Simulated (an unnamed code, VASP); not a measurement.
**BaAu2 (P6/mmm): VASP beside the unnamed code**

Wanted: the spread between two codes on one cell, functional and k mesh. The cell is taken from a series of runs on this material, whose earlier steps may have relaxed, scaled, displaced or heated it; both programs get it as it stands.

Program: the unnamed code. Level of theory: plane waves, with VASP 6.6.1 beside it; PBE. Results are calculated unless marked as measured.

### Step 1. Set-up

The structure is hexagonal, space group P6/mmm (No. 191). Conventional cell: a = 4.860 Å, b = 4.860 Å, c = 4.214 Å, α = 90.00°, β = 90.00°, γ = 120.00°. Nearest to Ba lie 12 Au at 3.51 Å. Nearest to Au lie 3 Au at 2.81 Å and 6 Ba at 3.51 Å. Farther neighbours are not listed.

Coordinates:

```cif
data_structure
_symmetry_space_group_name_H-M 'P6/mmm'
_symmetry_Int_Tables_number 191
_cell_length_a 4.8604
_cell_length_b 4.8604
_cell_length_c 4.2141
_cell_angle_alpha 90.000
_cell_angle_beta 90.000
_cell_angle_gamma 120.000
_cell_volume 86.21
loop_
_atom_site_label
_atom_site_type_symbol
_atom_site_symmetry_multiplicity
_atom_site_Wyckoff_symbol
_atom_site_fract_x
_atom_site_fract_y
_atom_site_fract_z
_atom_site_occupancy
Ba1 Ba 1 a 0.00000 0.00000 0.00000 1
Au1 Au 2 d 0.66667 0.33333 0.50000 1
```

### Step 2. VASP: relaxation of cell and atoms, PBE

The relaxed volume is the usual yardstick between codes: in a stiff, nearly cubic crystal its relative difference is about their pressure difference at one cell divided by the bulk modulus.

Lines of VASP's logs that name or quote its potential files are left out.

Contents of INCAR:

```
PREC = Accurate
ENCUT = 600
EDIFF = 1E-6
ISMEAR = -1
SIGMA = 0.05
LREAL = False
LASPH = True
NELM = 100
ALGO = Normal
ISIF = 3
LWAVE = False
LCHARG = False
GGA = PE
IBRION = 2
NSW = 80
EDIFFG = -0.01
```

Contents of POSCAR:

```
BaAu2
1.0
    4.8604297000      0.0000000000      0.0000000000
   -2.4302149000      4.2092556000      0.0000000000
    0.0000000000      0.0000000000      4.2140552000
Ba Au
1 2
Direct
    0.0000000000      0.0000000000      0.0000000000
    0.6666666700      0.3333333300      0.5000000000
    0.3333333300      0.6666666700      0.5000000000
```

Contents of KPOINTS:

```
Automatic mesh
0
Gamma
  9 9 9
```

PAW data sets: Ba_sv and Au (PBE family, release 64).

Started as:

```sh
$ mpirun -np 1 vasp_std > vasp.out
```

Numbers of over 12 decimals in the logs are rounded to 6 here.

The program printed:

```text
[banner, memory and clock lines left out]
POSCAR found type information on POSCAR BaAu
 POSCAR found :  2 types and       3 ions
 LDA part: xc-table for (Slater+PW92), standard interpolation
 POSCAR, INCAR and KPOINTS ok, starting setup
 FFT: planning ... GRIDC
 FFT: planning ... GRID_SOFT
 FFT: planning ... GRID
 WAVECAR not read
 entering main loop
N       E                     dE             d eps       ncg     rms          rms(c)
DAV:   1     0.214297464417E+03    0.21430E+03   -0.16545E+04  2400   0.164E+03
DAV:   2    -0.760069436851E-01   -0.21437E+03   -0.20142E+03  2972   0.297E+02
DAV:   3    -0.110966602588E+02   -0.11021E+02   -0.10685E+02  3012   0.607E+01
DAV:   4    -0.113723413296E+02   -0.27568E+00   -0.27530E+00  3208   0.955E+00
DAV:   5    -0.113773883896E+02   -0.50471E-02   -0.50450E-02  3072   0.115E+00    0.766E+00
DAV:   6    -0.105955096052E+02    0.78188E+00   -0.42727E+00  2800   0.142E+01    0.454E+00
DAV:   7    -0.105839456247E+02    0.11564E-01   -0.16192E-01  2748   0.262E+00    0.264E+00
DAV:   8    -0.105746239891E+02    0.93216E-02   -0.26764E-02  2852   0.122E+00    0.194E-01
DAV:   9    -0.105747439943E+02   -0.12001E-03   -0.23143E-03  2792   0.382E-01    0.860E-02
DAV:  10    -0.105749779748E+02   -0.23398E-03   -0.39524E-04  2820   0.159E-01    0.165E-02
DAV:  11    -0.105749790336E+02   -0.10588E-05   -0.22553E-05  3384   0.290E-02    0.113E-02
DAV:  12    -0.105749786082E+02    0.42542E-06   -0.48129E-06  2876   0.162E-02
   1 F= -.10574979E+02 E0= -.10571582E+02  d E =-.105750E+02
[...]
2 F= -.10579849E+02 E0= -.10576364E+02  d E =-.487007E-02
[...]
3 F= -.10580438E+02 E0= -.10576978E+02  d E =-.545972E-02
[...]
4 F= -.10580437E+02 E0= -.10576976E+02  d E =-.545888E-02
[...]
5 F= -.10581053E+02 E0= -.10577700E+02  d E =-.615054E-03
       N       E                     dE             d eps       ncg     rms          rms(c)
DAV:   1    -0.105965363709E+02   -0.15483E-01   -0.76256E-01  2400   0.617E+00    0.666E-01
DAV:   2    -0.105849734203E+02    0.11563E-01   -0.22391E-02  2600   0.114E+00    0.285E-01
DAV:   3    -0.105822263473E+02    0.27471E-02   -0.30046E-03  2768   0.348E-01    0.127E-01
DAV:   4    -0.105816005829E+02    0.62576E-03   -0.11805E-03  2732   0.231E-01    0.398E-02
DAV:   5    -0.105816045047E+02   -0.39218E-05   -0.68244E-05  3192   0.555E-02    0.208E-02
DAV:   6    -0.105816030492E+02    0.14555E-05   -0.11271E-05  2624   0.246E-02    0.372E-03
DAV:   7    -0.105816033910E+02   -0.34181E-06   -0.44204E-07  1448   0.501E-03
   6 F= -.10581603E+02 E0= -.10578504E+02  d E =-.116590E-02
[... lines that VASP prints between these steps are left out, but for these:]
 ZBRENT: interpolating
 ZBRENT: accuracy reached
 reached required accuracy - stopping structural energy minimisation
```

OUTCAR, selected parts (step 2):

```text
 ion  position               nearest neighbor table
   1  0.000  0.000  0.000-   2 3.51   3 3.51   2 3.51   3 3.51   2 3.51   2 3.51   3 3.51   3 3.51
                             2 3.51   2 3.51   3 3.51   3 3.51
   2  0.667  0.333  0.500-   3 2.81   3 2.81   3 2.81   1 3.51   1 3.51   1 3.51   1 3.51   1 3.51
                             1 3.51
   3  0.333  0.667  0.500-   2 2.81   2 2.81   2 2.81   1 3.51   1 3.51   1 3.51   1 3.51   1 3.51
                             1 3.51

----------------------------------------------------------------------------------------

  volume of cell :      86.2145

  direct lattice vectors                    reciprocal lattice vectors
     4.860429700  0.000000000  0.000000000     0.205743126  0.118785851  0.000000000
    -2.430214900  4.209255600  0.000000000     0.000000000  0.237571698  0.000000000
     0.000000000  0.000000000  4.214055200     0.000000000  0.000000000  0.237301116

 Following reciprocal coordinates:
            Coordinates               Weight
  0.000000  0.000000  0.000000      1.000000
  0.111111  0.000000  0.000000      6.000000
  0.222222 -0.000000  0.000000      6.000000
  0.333333  0.000000  0.000000      6.000000
  0.444444 -0.000000  0.000000      6.000000
  0.111111  0.111111  0.000000      6.000000
  0.222222  0.111111  0.000000     12.000000
  0.333333  0.111111  0.000000     12.000000
  0.444444  0.111111  0.000000      6.000000
  0.222222  0.222222  0.000000      6.000000
  0.333333  0.222222  0.000000     12.000000
  0.333333  0.333333  0.000000      2.000000
  0.000000  0.000000  0.111111      2.000000
  0.111111  0.000000  0.111111     12.000000
  0.222222 -0.000000  0.111111     12.000000
  0.333333  0.000000  0.111111     12.000000
  0.444444 -0.000000  0.111111     12.000000
  0.111111  0.111111  0.111111     12.000000
  0.222222  0.111111  0.111111     24.000000
  0.333333  0.111111  0.111111     24.000000
[...]
19       7.5002      0.00000
     20       8.3702      0.00000

 k-point    15 :       0.2222   -0.0000    0.1111
  band No.  band energies     occupation
      1     -23.4761      2.00000
      2      -8.7509      2.00000
      3      -8.6686      2.00000
      4      -8.5990      2.00000
      5      -1.3375      2.00000
      6      -0.1438      2.00000
      7      -0.0287      2.00000
      8       0.1637      2.00000
      9       0.1779      2.00000
     10       0.3226      2.00000
     11       0.9644      2.00000
     12       1.0970      2.00000
     13       1.2699      2.00000
     14       1.3142      2.00000
     15       1.4405      2.00000
     16       4.4599      1.95054
     17       6.0968      0.00000
     18       6.4035      0.00000
     19       7.1505      0.00000
     20       8.9379      0.00000

 k-point    16 :       0.3333    0.0000    0.1111
  band No.  band energies     occupation
      1     -23.4725      2.00000
      2      -8.8238      2.00000
      3      -8.6811      2.00000
      4      -8.5947      2.00000
      5      -0.8983      2.00000
      6      -0.3823      2.00000
      7      -0.1687      2.00000
      8       0.1070      2.00000
      9       0.2899      2.00000
     10       0.4760      2.00000
     11       0.8530      2.00000
     12       1.1867      2.00000
     13       1.3296      2.00000
     14       1.5135      2.00000
     15       1.5972      2.00000
     16       3.5625      2.00000
     17       6.1913      0.00000
     18       6.5234      0.00000
     19       6.9218      0.00000
     20       8.8898      0.00000

 k-point    17 :       0.4444   -0.0000    0.1111
  band No.  band energies     occupation
      1     -23.4702      2.00000
      2      -8.8692      2.00000
      3      -8.6892      2.00000
      4      -8.5922      2.00000
      5      -0.6605      2.00000
      6      -0.4277      2.00000
      7      -0.2390      2.00000
      8       0.0655      2.00000
      9       0.4028      2.00000
     10       0.6494      2.00000
     11       0.7511      2.00000
     12       1.0661      2.00000
     13       1.5511      2.00000
     14       1.5625      2.00000
     15       1.7923      2.00000
     16       2.8608      2.00000
     17       6.2208      0.00000
     18       6.5824      0.00000
     19       6.8642      0.00000
     20       8.9563      0.00000

 [... further k-points ...]

------------------------ aborting loop because EDIFF is reached ----------------------------------------

  FORCE on cell =-STRESS in cart. coord.  units (eV):
  Direction    XX          YY          ZZ          XY          YZ          ZX
  --------------------------------------------------------------------------------------
  augment   123.68258   123.68257   123.84056    -0.00001    -0.00000     0.00000
  -------------------------------------------------------------------------------------
  Total       -0.0015329     -0.0015329     -0.0223085      0.0000000     -0.0000000      0.0000000
  in kB       -0.0278071     -0.0278071     -0.4046879      0.0000000     -0.0000000      0.0000000
  external PRESSURE =      -0.1534340 kB  Pullay stress =       0.0000000 kB

 VOLUME and BASIS-vectors are now :
 -----------------------------------------------------------------------------
  energy-cutoff  :      600.00
  volume of cell :       88.32
      direct lattice vectors                 reciprocal lattice vectors
     4.875968602 -0.000000000  0.000000000     0.205087457  0.118407301  0.000000000
    -2.437984351  4.222712684 -0.000000000     0.000000000  0.236814596 -0.000000000
    -0.000000000  0.000000000  4.289522050    -0.000000000  0.000000000  0.233126206

 POSITION                                       TOTAL-FORCE (eV/Angst)
 -----------------------------------------------------------------------------------
      0.00000     -0.00000      0.00000        -0.000000     -0.000000      0.000000
      2.43798      1.40757      2.14476         0.000000      0.000000      0.000000
     -0.00000      2.81514      2.14476        -0.000000     -0.000000     -0.000000
 -----------------------------------------------------------------------------------
    total drift:                                0.000000     -0.000000      0.000000

  FREE ENERGIE OF THE ION-ELECTRON SYSTEM (eV)
  ---------------------------------------------------
  free  energy   TOTEN  =       -10.5816033910 eV

  energy  without entropy=      -10.5754056000  energy(sigma->0) =      -10.57850450

 reached required accuracy - stopping structural energy minimisation

[... 7 further parts left out ...]
```

### Step 3. The unnamed code: relaxation of cell and atoms, PBE

The unnamed code runs on its default PAW (the set named soft_2) files.

The same cell, functional, mesh and smearing now go to the unnamed code.

Contents of input.yaml:

```yaml
crystal:
  lattice:
    - [4.8604297, 0.0, 0.0]
    - [-2.4302149, 4.2092556, 0.0]
    - [0.0, 0.0, 4.2140552]
  atoms:
    - { symbol: Ba, position: [0.0, 0.0, 0.0] }
    - { symbol: Au, position: [0.66666667, 0.33333333, 0.5] }
    - { symbol: Au, position: [0.33333333, 0.66666667, 0.5] }
basis:
  ecutwfc: 420
  xc_grid: 2
hamiltonian:
  xc: pbe
kpoints:
  mp_grid: { grid: [9, 9, 9] }
scf:
  occupations: { method: fermi_dirac, width: 0.05 }
  max_iter: 150
output:
  forces: true
  stress: true
relax:
  f_tol: 0.01
  max_steps: 60
  cell: {}
checkpoint:
  write: "../pbe.run"
  compress: false
  write_wavefunctions: false
  write_every: 100000
```

Started as:

```sh
$ dft run input.yaml --threads 1 --pin off --max-ram 2355MiB --backend cpu --events-out ev --progress --plain --runs-dir out
```

The program printed:

```text
Engine: dft, aarch64-unknown-linux-gnu
Pseudopotentials: kind: paw
Pseudopotential: Ba, paw, valence charge 10, recommended cutoff 420 eV (normal), Ba.paw
Pseudopotential: Au, paw, valence charge 19, recommended cutoff 420 eV (normal), Au.paw
Functional definition: PBE
  parameter kappa = 0.804
  parameter beta = 0.066725
  exchange = pbe_x(kappa = kappa, mu = beta*pi^2/3)
  correlation = pbe_c(beta = beta)
Crystal: 3 atoms, lattice volume = 86.214 Å³
Basis set: ecut = 420 eV, 1677 PW (Γ), exchange–correlation on 72×72×60 points (8 copies of the dense FFT grid, shifted against one another)
Bands: 29, of which v1, the nominal top of the filled ones, is band 24 counted from 1 (23 counted from 0)
Symmetry: 24 space group operations
Space group: P6/mmm (ITA 191), of the structure as read, at distance tolerance 4.4e-5 Å
k-points: 60 of 729
Non-local potential: Ba, projectors of the file, l = 0: 3, l = 1: 2, l = 2: 2, l = 3: 2
Non-local potential: Au, projectors of the file, l = 0: 3, l = 1: 2, l = 2: 2, l = 3: 1
PAW form: soft (Blöchl's): semilocal exchange-correlation on the pseudo side does not see the compensation charge
PAW one-centre angular grid: Ba, 194 points (default); XC on 64 Gauss nodes
PAW one-centre angular grid: Au, 590 points (default); XC on 64 Gauss nodes
Initial density: superposition of atomic densities (neutral atoms: chi_scale 0, normalization atom), corrected by the library's trained network
Initial wavefunctions: pseudopotential atomic-orbital guess
Functional: x = pbe(κ = 0.804, μ = 0.219515), c = pbe(β = 0.066725)
SCF iter   1: F=—  HF=-32250.480649 eV  |F-HF|=—  |Δ(HF+E_count)|=         —  Δρ=1.73e-3  dr2=4.57e-3  ethr=1.77e-3  ⟨swp⟩=8.2  Hψ=8784  notcnv=0
preconditioner: auto → Kerker (q_TF=auto, 2.475 Å⁻¹)  [metal: Δε(μ)=0.084 eV  Ē_g=8.414 eV  σ=0.050 eV  W_gap=0.38  n_scr=20 (ndim 8)  ℏωp=21.9 eV  f_vac=0.001  D(μ)=0.74/eV (n_scr^D=0)]
SCF iter   2: F=—  HF=-32250.479567 eV  |F-HF|=—  |Δ(HF+E_count)|=   1.08e-3  Δρ=1.21e-3  dr2=3.18e-3  ethr=9.52e-6  ⟨swp⟩=3.0  Hψ=3513  notcnv=0
SCF iter   3: F=—  HF=-32250.479177 eV  |F-HF|=—  |Δ(HF+E_count)|=   3.90e-4  Δρ=8.29e-4  dr2=8.00e-4  ethr=6.63e-6  ⟨swp⟩=2.0  Hψ=2786  notcnv=0  defer=3
SCF iter   4: F=—  HF=-32250.479041 eV  |F-HF|=—  |Δ(HF+E_count)|=   1.36e-4  Δρ=4.43e-4  dr2=2.32e-4  ethr=1.67e-6  ⟨swp⟩=2.7  Hψ=2880  notcnv=0  defer=3
SCF iter   5: F=—  HF=-32250.479009 eV  |F-HF|=—  |Δ(HF+E_count)|=   3.16e-5  Δρ=1.10e-4  dr2=1.96e-5  ethr=4.83e-7  ⟨swp⟩=2.0  Hψ=2512  notcnv=0  defer=3
SCF iter   6: F=—  HF=-32250.479016 eV  |F-HF|=—  |Δ(HF+E_count)|=   7.04e-6  Δρ=3.07e-5  dr2=1.82e-6  ethr=4.09e-8  ⟨swp⟩=2.0  Hψ=3060  notcnv=0  defer=3
SCF iter   7: F=—  HF=-32250.479017 eV  |F-HF|=—  |Δ(HF+E_count)|=   5.02e-7  Δρ=2.38e-5  dr2=1.00e-6  ethr=3.80e-9  ⟨swp⟩=2.1  Hψ=2864  notcnv=0  defer=3
SCF iter   8: F=—  HF=-32250.479017 eV  |F-HF|=—  |Δ(HF+E_count)|=   1.79e-7  Δρ=7.15e-6  dr2=1.13e-7  ethr=2.08e-9  ⟨swp⟩=2.1  Hψ=2719  notcnv=0  defer=3
SCF iter   9: F=-32250.479017 eV  HF=-32250.479017 eV  |F-HF|=1.09e-8  |Δ(HF+E_count)|=   2.53e-8  Δρ=2.41e-6  dr2=1.29e-8  ethr=2.08e-10  ⟨swp⟩=5.3  Hψ=6507  notcnv=0
SCF 1 converged in 9 iterations: F = -32250.479017 eV  dr2 = 1.29e-8
  greatest PAW one-centre occupation: 1.000 electrons in one spin orbital (limit 2), on the Au atom at site 2 (counted from 0), in its partial waves of l = 0
relax step   1: F+E_penalty+E_count = -32250.47901659 eV  Δ(F+E_penalty+E_count) = +0.000e0 eV  max|allowed force component| = 1.079e-17 eV/Å  Δτ_max = 0.0000 Å  P = +0.633 GPa  Ω = 86.214 Å³  (9 SCF iters, dr2 threshold 1.00e-7 eV, accepted)
[...]
relax step   2: F+E_penalty+E_count = -32250.48095041 eV  Δ(F+E_penalty+E_count) = -1.934e-3 eV  max|allowed force component| = 3.855e-17 eV/Å  Δτ_max = 0.0000 Å  P = -0.131 GPa  Ω = 87.579 Å³  energy of the carried Pulay correction = -2.084e-4 eV  (6 SCF iters, dr2 threshold 3.00e-7 eV, accepted)
[...]
relax step   3: F+E_penalty+E_count = -32250.48117091 eV  Δ(F+E_penalty+E_count) = -2.205e-4 eV  max|allowed force component| = 4.934e-17 eV/Å  Δτ_max = 0.0000 Å  P = -0.010 GPa  Ω = 87.421 Å³  energy of the carried Pulay correction = -1.833e-4 eV  (5 SCF iters, dr2 threshold 1.04e-7 eV, accepted)
[...]
relax step   4: F+E_penalty+E_count = -32250.48135058 eV  Δ(F+E_penalty+E_count) = -1.797e-4 eV  max|allowed force component| = 3.701e-17 eV/Å  Δτ_max = 0.0000 Å  P = -0.012 GPa  Ω = 87.421 Å³  stress off target by 4.43e-2 GPa  SCF on the basis re-selected at this cell (its energy is not comparable with the rows above)  (6 SCF iters)
basis re-selected at this cell: Δ(F+E_penalty+E_count) = -1.797e-4 eV, ΔP = -0.002 GPa vs the last step (what re-selecting the basis moved, of the pressure what is left beyond the Pulay correction that the steps carried, after the strain that the cell walked since its last selection, with what the two solves' SCF thresholds leave and, on support functions, any second-order correction that the steps lacked; it is no m [...]
SCF converged after 6 iterations
Free energy (F): -32250.481351 eV
Harris-Foulkes:  -32250.481351 eV  (|F-HF|=3.64e-12)
Internal energy: -32250.474748 eV  (E = F + TS)
E sigma→0 (E₀):  -32250.478049 eV
Entropy (-TS):   -0.006603 eV (-2.201 meV/atom)
Fermi energy:    12.063547 eV
--- Per-component energies (eV) ---
  E_band       = -750.408740
  E_kinetic    = 1380.124766
  E_local      = -5863.657430  (includes V_loc(G=0)·N_el)
  E_nonlocal   = 202.428585
  E_hartree    = 2488.804017
  E_xc         = -624.883610
  E_vxc        = -686.831726  (∫ρ·V_xc dr)
  E_paw        = -24639.015117  (= ΣΔE_a)
  E_vpaw       = -760.083959  (= ΣTr[D̂ρ^β])
  E_aug_tail   = 0.002841  (compensation charges beyond the density's cutoff)
  E_ewald      = -5194.278799
  E_smearing   = -0.006603  (= −TS)
  E_closure    = 0.000000  (closes the sum)
  Σ components = -32250.481351   (vs F -32250.481351, Δ=0.00e0)
--- Forces (eV/Å), atoms counted from 1 ---
  atom   1  Ba    -0.00000000     0.00000000     0.00000000
  atom   2  Au    -0.00000000     0.00000000     0.00000000
  atom   3  Au     0.00000000    -0.00000000     0.00000000
  max |Σ_I F_I| component: 1.39e-17 eV/Å
--- Stress (GPa, compression-positive) ---
       -0.039417      -0.000000       0.000000
        0.000000      -0.039417       0.000000
        0.000000       0.000000       0.044308
  P = ⅓ Tr σ = -0.0115 GPa (-0.115 kbar)
--- Relaxed structure (3 steps of the walk, 3 accepted, 1 SCFs on fresh bases) ---
  F+E_penalty+E_count = -32250.48135058 eV   max|allowed force component| = 3.701e-17 eV/Å   (the final SCF, on the basis selected at the relaxed cell)
  cell:  # Å, volume = 87.4211 Å³
    - [4.876188, 2.8961106035763443e-8, 0.0]
    - [-2.438094, 4.222903, 0.0]
    - [0.0, 0.0, 4.245459]
  atoms:
    - { symbol: Ba, position: [0, 0, 0.0] }
    - { symbol: Au, position: [0.666667, 0.333333, 0.500000] }
    - { symbol: Au, position: [0.333333, 0.666667, 0.500000] }
```

The job ended after 26 s (1 thread of Arm Neoverse V2, shared host; peak memory 0.43 GiB).

The column dr2 measures how far the density is from self-consistency, as an energy; F and HF (Harris–Foulkes) agree once it is small.

### Step 4. Comparison

Known differences besides the potentials themselves: the data sets hold 48 valence electrons in the unnamed code (on its default PAW (the set named soft_2) files) and 32 in VASP; the cutoff is 420 eV in the unnamed code and 600 eV in VASP; the unnamed code adds a Pulay correction to the stress that steers its cell, VASP none. Total energies have different zeros and are not compared.

Both answers:

| quantity | unnamed code | VASP | difference |
| --- | --- | --- | --- |
| volume (Å³) | 87.42 | 88.32 | -1.02 % |
| edge a after relaxation, in the typed setting (Å) | 4.876 | 4.876 | +0.00 % |
| edge c after relaxation, in the typed setting (Å) | 4.245 | 4.290 | -1.03 % |

### Step 5. Results

```
difference in edge c after relaxation, in the typed setting (relaxation of cell and atoms, PBE) : -1.0 %
```

**Reading.** The difference in edge c after relaxation, in the typed setting is -1.0 % (relaxation of cell and atoms, PBE), within the 1.2 % picked in this series as the mark of a large difference, as far as the stopping tolerances let one tell. The data sets hold unlike numbers of valence electrons (48 in the unnamed code and 32 in VASP), so part of the differences may come from the potentials. How closely two codes agree says nothing of how well the functional describes the real material.

[Lines on the potential files, build, host, timing and source positions are cut from VASP's logs without a mark.]

[Logs are printed without paths, hosts, clocks, repeated set-up lines and the standing remarks that a program may print on its own settings, such as how far it seeks lower states.]

[Hosts, paths, dates, database ids (printed as entryN), source tags and the programs' standing remarks are cut or masked in the printed files.]

[VASP runs that did not converge can be left out without a line of their own.]
